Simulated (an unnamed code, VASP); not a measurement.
# Cross-check of C (Diamond) between VASP and the unnamed code

One calculation is typed for both programs; each brings its own data sets. How far apart do they land? The cell is taken from a series of runs on this material, whose earlier steps may have relaxed, scaled, displaced or heated it; both programs get it as it stands.

Method: plane waves, with VASP 6.6.1 beside it; PBE and r2SCAN, in the unnamed code.

## (1) Set-up

It takes space group Fd-3m (No. 227, cubic). The conventional cell has a = 3.531 Å, b = 3.531 Å, c = 3.531 Å, α = 90.00°, β = 90.00°, γ = 90.00°. Nearest to C lie 4 C at 1.53 Å.

As a file:

```xyz
2
Lattice="0.0000 1.7654 1.7654 1.7654 0.0000 1.7654 1.7654 1.7654 0.0000" Properties=species:S:1:pos:R:3 pbc="T T T"
C     2.6480    2.6480    2.6480
C     1.7654    1.7654    1.7654
```

## (2) VASP: single point, PBE, pair 1

A single point takes one fixed geometry, so differences don't come from the geometry; what else differs is listed under the comparison.

Lines of VASP's logs that name or quote its potential files are left out.

INCAR

```
SYSTEM = C
PREC = Accurate
ENCUT = 520
EDIFF = 1E-06
NELM = 120
ISMEAR = 0
SIGMA = 0.01
LREAL = .FALSE.
ALGO = Normal
GGA = PE
NBANDS = 10
LORBIT = 11
LWAVE = .FALSE.
LCHARG = .FALSE.
ISIF = 2
LASPH = .TRUE.
GGA_COMPAT = .FALSE.
EFERMI = MIDGAP
```

POSCAR

```
C
1.0
    0.0000000000      1.7653549299      1.7653549299
    1.7653549299      0.0000000000      1.7653549299
    1.7653549299      1.7653549299      0.0000000000
C
2
Direct
    0.7500000000      0.7500000000      0.7500000000
    0.5000000000      0.5000000000      0.5000000000
```

KPOINTS

```
Automatic mesh
0
Gamma
11 11 11
0 0 0
```

The projector-augmented-wave data sets are C (PBE family, release 64).

Launch:

```sh
mpirun -np 1 vasp_std
```

Numbers of over 12 decimals in the logs are rounded to 6 here.

The program printed:

```text
[banner, memory and clock lines left out]
running    1 mpi-ranks, on    1 nodes
 distrk:  each k-point on    1 cores,    1 groups
 distr:  one band on    1 cores,    1 groups

 POSCAR found type information on POSCAR C
 POSCAR found :  1 types and       2 ions
 LDA part: xc-table for (Slater+PW92), standard interpolation
 POSCAR, INCAR and KPOINTS ok, starting setup
 FFT: planning ... GRIDC
 FFT: planning ... GRID_SOFT
 FFT: planning ... GRID
 WAVECAR not read
 entering main loop
       N       E                     dE             d eps       ncg     rms          rms(c)
DAV:   1    -0.141576506064E+00   -0.14158E+00   -0.48506E+03  1200   0.771E+02
DAV:   2    -0.185908278755E+02   -0.18449E+02   -0.17804E+02  1484   0.126E+02
DAV:   3    -0.188638014950E+02   -0.27297E+00   -0.27254E+00  1308   0.127E+01
DAV:   4    -0.188642378487E+02   -0.43635E-03   -0.43633E-03  1244   0.609E-01
DAV:   5    -0.188642384008E+02   -0.55210E-06   -0.55209E-06  1290   0.200E-02    0.578E+00
DAV:   6    -0.183393345507E+02    0.52490E+00   -0.29251E-01  1162   0.408E+00    0.346E+00
DAV:   7    -0.181628002352E+02    0.17653E+00   -0.35001E-01  1224   0.452E+00    0.810E-01
DAV:   8    -0.181646215693E+02   -0.18213E-02   -0.82314E-03  1162   0.736E-01    0.445E-02
DAV:   9    -0.181646535747E+02   -0.32005E-04   -0.66505E-05  1366   0.697E-02    0.244E-02
DAV:  10    -0.181646734109E+02   -0.19836E-04   -0.15093E-05  1172   0.378E-02    0.514E-03
DAV:  11    -0.181646734703E+02   -0.59428E-07   -0.19784E-07   988   0.449E-03
   1 F= -.18164673E+02 E0= -.18164673E+02  d E =0.000000E+00
```

From OUTCAR (step 2):

```text
ion  position               nearest neighbor table
   1  0.750  0.750  0.750-   2 1.53   2 1.53   2 1.53   2 1.53
   2  0.500  0.500  0.500-   1 1.53   1 1.53   1 1.53   1 1.53

  LATTYP: Found a face centered cubic cell.
 ALAT       =     3.5307098598

 Subroutine GETGRP returns: Found 48 space group operations
 (whereof 24 operations were pure point group operations)

The static configuration has the point symmetry T_d .
 The point group associated with its full space group is O_h .

 Found     56 irreducible k-points:

   k-points           NKPTS =     56   k-points in BZ     NKDIM =     56   number of bands    NBANDS=     10

   dimension x,y,z NGX =    20 NGY =   20 NGZ =   20
   dimension x,y,z NGXF=    40 NGYF=   40 NGZF=   40

   ENCUT  =  520.0 eV  38.22 Ry    6.18 a.u.   4.64  4.64  4.64*2*pi/ulx,y,z

   NELECT =       8.0000    total number of electrons

 k-points in reciprocal lattice and weights: Automatic mesh
   0.00000000  0.00000000  0.00000000       0.001
   0.09090909  0.00000000  0.00000000       0.006
   0.18181818  0.00000000  0.00000000       0.006
   0.27272727  0.00000000  0.00000000       0.006
   0.36363636  0.00000000  0.00000000       0.006
   0.45454545  0.00000000  0.00000000       0.006
   0.09090909  0.09090909  0.00000000       0.005
   0.18181818  0.09090909  0.00000000       0.018
   0.27272727  0.09090909  0.00000000       0.018
[...]
-0.36363636  0.45454545  0.18181818       0.018
  -0.27272727  0.45454545  0.18181818       0.018

 average (electrostatic) potential at core
       1 -44.9386       2 -44.9386

 E-fermi :  12.2737

 k-point     1 :       0.0000    0.0000    0.0000
  band No.  band energies     occupation
      1     -11.7155      2.00000
      2      10.1757      2.00000
      3      10.1757      2.00000
      4      10.1757      2.00000
      5      15.8497      0.00000
      6      15.8497      0.00000
      7      15.8497      0.00000
      8      24.2130      0.00000
      9      29.8642      0.00000
    ...

 k-point     2 :       0.0909    0.0000    0.0000
  band No.  band energies     occupation
      1     -11.4817      2.00000
      2       8.7153      2.00000
      3       9.7855      2.00000
      4       9.7855      2.00000
      5      16.3620      0.00000
      6      16.3620      0.00000
      7      16.7109      0.00000
      8      24.3816      0.00000
      9      30.2436      0.00000
    ...

 k-point     3 :       0.1818    0.0000    0.0000
  band No.  band energies     occupation
      1     -10.7839      2.00000
      2       5.8147      2.00000
      3       8.9789      2.00000
      4       8.9789      2.00000
      5      17.4125      0.00000
      6      17.4125      0.00000
      7      17.9493      0.00000
      8      24.8525      0.00000
      9      30.9710      0.00000
    ...

  Total        1.1498606      1.1498606      1.1498606     -0.0000000      0.0000000     -0.0000000
  in kB      167.4286107    167.4286107    167.4286107     -0.0000000      0.0000000     -0.0000000
  external PRESSURE =     167.4286107 kB  Pullay stress =       0.0000000 kB

  energy-cutoff  :      520.00
  volume of cell :       11.00
      direct lattice vectors                 reciprocal lattice vectors
     0.000000000  1.765354930  1.765354930    -0.283229163  0.283229163  0.283229163
     1.765354930  0.000000000  1.765354930     0.283229163 -0.283229163  0.283229163
     1.765354930  1.765354930  0.000000000     0.283229163  0.283229163 -0.283229163

 POSITION                                       TOTAL-FORCE (eV/Angst)
 -----------------------------------------------------------------------------------
      2.64803      2.64803      2.64803         0.000000      0.000000     -0.000000
      1.76535      1.76535      1.76535        -0.000000     -0.000000      0.000000
 -----------------------------------------------------------------------------------
    total drift:                                0.000000     -0.000000      0.000000

  FREE ENERGIE OF THE ION-ELECTRON SYSTEM (eV)
  ---------------------------------------------------
  free  energy   TOTEN  =       -18.1646734703 eV

  energy  without entropy=      -18.1646734703  energy(sigma->0) =      -18.16467347

 total charge
# of ion       s       p       d       tot
------------------------------------------
    1        0.835   1.780   0.000   2.615
    2        0.835   1.780   0.000   2.615
--------------------------------------------------
tot          1.669   3.560   0.000   5.229

[... 3 further parts left out ...]
```

The run ends at a pressure of 16.74 GPa.

## (3) the unnamed code: single point, PBE, pair 1

The unnamed code runs on its default PAW (the set named soft_2) files.

The same cell, functional and mesh now go to the unnamed code, which takes its cutoff from its data sets.

input.yaml

```yaml
crystal:
  lattice:
    - [0.0, 1.7653549299, 1.7653549299]
    - [1.7653549299, 0.0, 1.7653549299]
    - [1.7653549299, 1.7653549299, 0.0]
  atoms:
    - { symbol: C, position: [0.75, 0.75, 0.75] }
    - { symbol: C, position: [0.5, 0.5, 0.5] }
kpoints:
  mp_grid: { grid: [11, 11, 11] }
scf:
  occupations: { method: fixed }
hamiltonian:
  xc: pbe
  pseudopotentials: { kind: paw }
output:
  optics:
    e_range: [0, 20]
    de: 0.05
    sigma: 0.15
    nscf_kmesh: { grid: [12, 12, 12] }
    bands: { spectra_wanted_up_to: 20 }
```

Launch:

```sh
dft run input.yaml --threads 4 --pin off --max-ram 8192MiB --backend cpu --events-out ev --progress --plain --runs-dir out
```

The program printed:

```text
Engine: dft, x86_64-unknown-linux-gnu
Pseudopotentials: kind: paw
Pseudopotential: C, paw, valence charge 4, recommended cutoff 420 eV (normal), C.paw
Functional definition: PBE
  parameter kappa = 0.804
  parameter beta = 0.066725
  exchange = pbe_x(kappa = kappa, mu = beta*pi^2/3)
  correlation = pbe_c(beta = beta)
Crystal: 2 atoms, lattice volume = 11.003 Å³
Basis set: ecut = 420 eV, 181 PW (Γ)
Bands: 8, of which v1, the nominal top of the filled ones, is band 4 counted from 1 (3 counted from 0)
Symmetry: 48 space group operations
Space group: Fd-3m (ITA 227), of the structure as read, at distance tolerance 2.2e-5 Å
k-points: 56 of 1331
Non-local potential: C, projectors of the file, l = 0: 2, l = 1: 2, l = 2: 1
PAW form: soft (Blöchl's): semilocal exchange-correlation on the pseudo side does not see the compensation charge
PAW one-centre angular grid: C, 110 points (default); XC on 64 Gauss nodes
Initial density: superposition of atomic densities (neutral atoms: chi_scale 0, normalization atom), corrected by the library's trained network
Initial wavefunctions: pseudopotential atomic-orbital guess
Functional: x = pbe(κ = 0.804, μ = 0.219515), c = pbe(β = 0.066725)
SCF iter   1: F=—  HF=-501.596887 eV  |F-HF|=—  |Δ(HF+E_count)|=         —  Δρ=1.88e-3  dr2=6.33e-5  ethr=1.77e-3  ⟨swp⟩=3.9  Hψ=2650  notcnv=0  defer=89
preconditioner: auto → none  [insulator: Δε(μ)=4.205 eV  Ē_g=20.083 eV  n_scr=0 (ndim 8)  ℏωp=31.7 eV  f_vac=0.000  ε∞_Penn≈3.5]
SCF iter   2: F=—  HF=-501.597014 eV  |F-HF|=—  |Δ(HF+E_count)|=   1.28e-4  Δρ=9.40e-4  dr2=1.43e-5  ethr=7.91e-7  ⟨swp⟩=2.0  Hψ=1156  notcnv=0  defer=98
SCF iter   3: F=—  HF=-501.597087 eV  |F-HF|=—  |Δ(HF+E_count)|=   7.22e-5  Δρ=9.55e-5  dr2=5.09e-7  ethr=1.79e-7  ⟨swp⟩=2.3  Hψ=726  notcnv=0  defer=65
SCF iter   4: F=—  HF=-501.597087 eV  |F-HF|=—  |Δ(HF+E_count)|=   6.66e-7  Δρ=2.50e-5  dr2=5.09e-8  ethr=6.36e-9  ⟨swp⟩=2.0  Hψ=667  notcnv=0
SCF iter   5: F=—  HF=-501.597087 eV  |F-HF|=—  |Δ(HF+E_count)|=   1.55e-9  Δρ=1.52e-6  dr2=1.04e-10  ethr=6.36e-10  ⟨swp⟩=2.8  Hψ=679  notcnv=0
SCF iter   6: F=-501.597087 eV  HF=-501.597087 eV  |F-HF|=2.67e-12  |Δ(HF+E_count)|=  4.16e-10  Δρ=3.01e-7  dr2=5.86e-12  ethr=1.00e-12  ⟨swp⟩=4.2  Hψ=1762  notcnv=0
SCF 1 converged in 6 iterations: F = -501.597087 eV  dr2 = 5.86e-12
  greatest PAW one-centre occupation: 0.649 electrons in one spin orbital (limit 2), on the C atom at site 1 (counted from 0), in its partial waves of l = 0
NSCF: frozen V_eff on 72 k-points
NSCF: frozen V_eff on 1 k-points
output.optics: what the bands over the 12 summed would add to eps1, eps2 and the energy-loss function is held between a lower and an upper bound (5 Lanczos steps). eps1, eps2 and their loss function (loss_summed_bands) are given on every row as the summed bands alone make them. Along an axis, on a row where the two bounds hold the loss function to about 1 % of the greater of itself and 0.5 % of |1/eps|, its cell (loss_completed) is given, with the completed eps1 and eps2 that it is formed of (a cell that is left empty reads nan in the table and null in the record). The two bounds hold it so along every axis on all 401 rows up to 20.000 eV. [rest of the remark cut]
SCF converged after 6 iterations
Free energy (F): -501.597087 eV
Harris-Foulkes:  -501.597087 eV  (|F-HF|=2.67e-12)
Internal energy: -501.597087 eV  (E = F + TS)
E sigma→0 (E₀):  -501.597087 eV
Fermi energy:    13.875035 eV
--- Per-component energies (eV) ---
  E_band       = 37.638284
  E_kinetic    = 186.662953
  E_local      = -120.182302  (includes V_loc(G=0)·N_el)
  E_nonlocal   = 53.700544
  E_hartree    = 26.346396
  E_xc         = -97.981250
  E_vxc        = -121.679252  (∫ρ·V_xc dr)
  E_paw        = -198.631206  (= ΣΔE_a)
  E_vpaw       = -13.556446  (= ΣTr[D̂ρ^β])
  E_aug_tail   = 0.000014  (compensation charges beyond the density's cutoff)
  E_ewald      = -351.512235
  E_smearing   = -0.000000  (= −TS)
  E_closure    = 0.000000  (closes the sum)
  Σ components = -501.597087   (vs F -501.597087, Δ=0.00e0)
--- Band table (eV; the first three rows and the last of 56) ---
  k-point 0: bands = ["-8.0200", "13.8750", "13.8750", "13.8750", "19.5543", "19.5543", "19.5543", "27.8524"]
  k-point 1: bands = ["-7.7866", "12.4111", "13.4833", "13.4833", "20.0637", "20.0637", "20.4110", "28.0228"]
  k-point 2: bands = ["-7.0893", "9.5094", "12.6731", "12.6731", "21.1131", "21.1131", "21.6442", "28.5010"]
  k-point 55: bands = ["1.0283", "2.2090", "4.6781", "6.3157", "23.1556", "25.3474", "26.8605", "27.2377"]
```

It took 1.4 s on 4 threads of Intel Xeon Platinum 8488C (Sapphire Rapids), shared host; peak memory 0.51 GiB.

The column dr2 measures how far the density is from self-consistency, as an energy; F and HF (Harris–Foulkes) agree once it is small.

## (4) Comparison

Known differences besides the potentials themselves: fixed occupations in the unnamed code, narrow Gaussian smearing in VASP; the cutoff is 420 eV in the unnamed code and 520 eV in VASP. Total energies have different zeros and are not compared.

Both answers:

| quantity | unnamed code | VASP | difference |
| --- | --- | --- | --- |
| gap on the k mesh (eV) | 4.201 | 4.196 | +0.005 |

A gap on the mesh is an upper bound, since the band edges may lie between its points.

## (5) VASP: single point, PBE, pair 2

A single point takes one fixed geometry, so differences don't come from the geometry; what else differs is listed under the comparison. The cell compared in this pair holds 11.68 Å³, against 11.00 Å³ for the pair before.

INCAR is that of step 2.

POSCAR

```
C
1.0
    0.0000000000      1.8010282771      1.8010282771
    1.8010282771      0.0000000000      1.8010282771
    1.8010282771      1.8010282771      0.0000000000
C
2
Direct
    0.7500000000      0.7500000000      0.7500000000
    0.5000000000      0.5000000000      0.5000000000
```

KPOINTS is that of step 2.

Launch:

```sh
mpirun -np 1 vasp_std
```

The program printed:

```text
[... set-up lines as in an earlier step ...]
 entering main loop
       N       E                     dE             d eps       ncg     rms          rms(c)
DAV:   1     0.994230084942E+00    0.99423E+00   -0.46613E+03  1170   0.750E+02
DAV:   2    -0.183628451342E+02   -0.19357E+02   -0.18697E+02  1574   0.128E+02
DAV:   3    -0.187595565724E+02   -0.39671E+00   -0.39564E+00  1316   0.143E+01
DAV:   4    -0.187603759194E+02   -0.81935E-03   -0.81932E-03  1236   0.764E-01
[...]
DAV:   9    -0.181774146884E+02   -0.38427E-04   -0.66157E-05  1388   0.693E-02    0.233E-02
DAV:  10    -0.181774344869E+02   -0.19798E-04   -0.16179E-05  1156   0.382E-02    0.499E-03
DAV:  11    -0.181774345196E+02   -0.32753E-07   -0.19938E-07  1006   0.440E-03
   1 F= -.18177435E+02 E0= -.18177435E+02  d E =0.000000E+00
```

Hardware: 1 MPI rank of Intel Xeon at 2.80GHz (Skylake/Cascade Lake), shared host.

OUTCAR, selected parts (step 5):

```text
  Total       -0.7261852     -0.7261852     -0.7261852     -0.0000000     -0.0000000      0.0000000
  in kB      -99.5786881    -99.5786881    -99.5786881     -0.0000000     -0.0000000      0.0000000
  external PRESSURE =     -99.5786881 kB  Pullay stress =       0.0000000 kB

 POSITION                                       TOTAL-FORCE (eV/Angst)
 -----------------------------------------------------------------------------------
      2.70154      2.70154      2.70154         0.000000      0.000000      0.000000
      1.80103      1.80103      1.80103        -0.000000     -0.000000     -0.000000
 -----------------------------------------------------------------------------------
    total drift:                                0.000000     -0.000000      0.000000

  FREE ENERGIE OF THE ION-ELECTRON SYSTEM (eV)
  ---------------------------------------------------
  free  energy   TOTEN  =       -18.1774345196 eV

  energy  without entropy=      -18.1774345196  energy(sigma->0) =      -18.17743452

[... 1 part as in an earlier step ...]

[... 2 further parts left out ...]
[key lines of the parts left out:]
E-fermi :  11.3387
```

The run ends at a pressure of -9.96 GPa.

## (6) the unnamed code: single point, PBE, pair 2

The same cell, functional and mesh now go to the unnamed code, which takes its cutoff from its data sets.

The cell is taken from a series of runs on this material, whose earlier steps may have relaxed, scaled, displaced or heated it; both programs get it as it stands.

input.yaml, the sections that differ from step 3:

```yaml
crystal:
  lattice:
    - [0.0, 1.8010282771, 1.8010282771]
    - [1.8010282771, 0.0, 1.8010282771]
    - [1.8010282771, 1.8010282771, 0.0]
  atoms:
    - { symbol: C, position: [0.75, 0.75, 0.75] }
    - { symbol: C, position: [0.5, 0.5, 0.5] }
# kpoints, scf, hamiltonian, output: as in step 3
```

Launch:

```sh
dft run input.yaml --threads 4 --pin off --max-ram 8192MiB --backend cpu --events-out ev --progress --plain --runs-dir out
```

The program printed:

```text
[...]
Crystal: 2 atoms, lattice volume = 11.684 Å³
Basis set: ecut = 420 eV, 259 PW (Γ)
Bands: 8, of which v1, the nominal top of the filled ones, is band 4 counted from 1 (3 counted from 0)
Symmetry: 48 space group operations
[...]
k-points: 56 of 1331
[...]
SCF iter   1: F=—  HF=-501.605834 eV  |F-HF|=—  |Δ(HF+E_count)|=         —  Δρ=2.13e-3  dr2=2.52e-4  ethr=1.77e-3  ⟨swp⟩=3.9  Hψ=2632  notcnv=0  defer=88
[...]
SCF iter   7: F=-501.605834 eV  HF=-501.605834 eV  |F-HF|=1.14e-13  |Δ(HF+E_count)|=  8.07e-12  Δρ=3.54e-8  dr2=1.08e-13  ethr=1.00e-12  ⟨swp⟩=3.1  Hψ=1578  notcnv=0
SCF 1 converged in 7 iterations: F = -501.605834 eV  dr2 = 1.08e-13
[...]
NSCF: frozen V_eff on 72 k-points
[...]
SCF converged after 7 iterations
Free energy (F): -501.605834 eV
[...]
Internal energy: -501.605834 eV  (E = F + TS)
E sigma→0 (E₀):  -501.605834 eV
Fermi energy:    12.784985 eV
[...]
--- Band table (eV; the first three rows and the last of 56) ---
[...]
```

It took 1.5 s on 4 threads of Intel Xeon Platinum 8488C (Sapphire Rapids), shared host; peak memory 0.53 GiB.

## (7) Comparison

Compared:

| quantity | unnamed code | VASP | difference |
| --- | --- | --- | --- |
| gap on the k mesh (eV) | 4.075 | 4.064 | +0.012 |

A gap on the mesh is an upper bound, since the band edges may lie between its points.

(Part 1 of 2 ends here.)

[Lines on the potential files, build, host, timing and source positions are cut from VASP's logs without a mark.]

[Logs are printed without paths, hosts, clocks, repeated set-up lines and the standing remarks that a program may print on its own settings, such as how far it seeks lower states.]

[Hosts, paths, dates, database ids (printed as entryN), source tags and the programs' standing remarks are cut or masked in the printed files.]

[VASP runs that did not converge can be left out without a line of their own.]
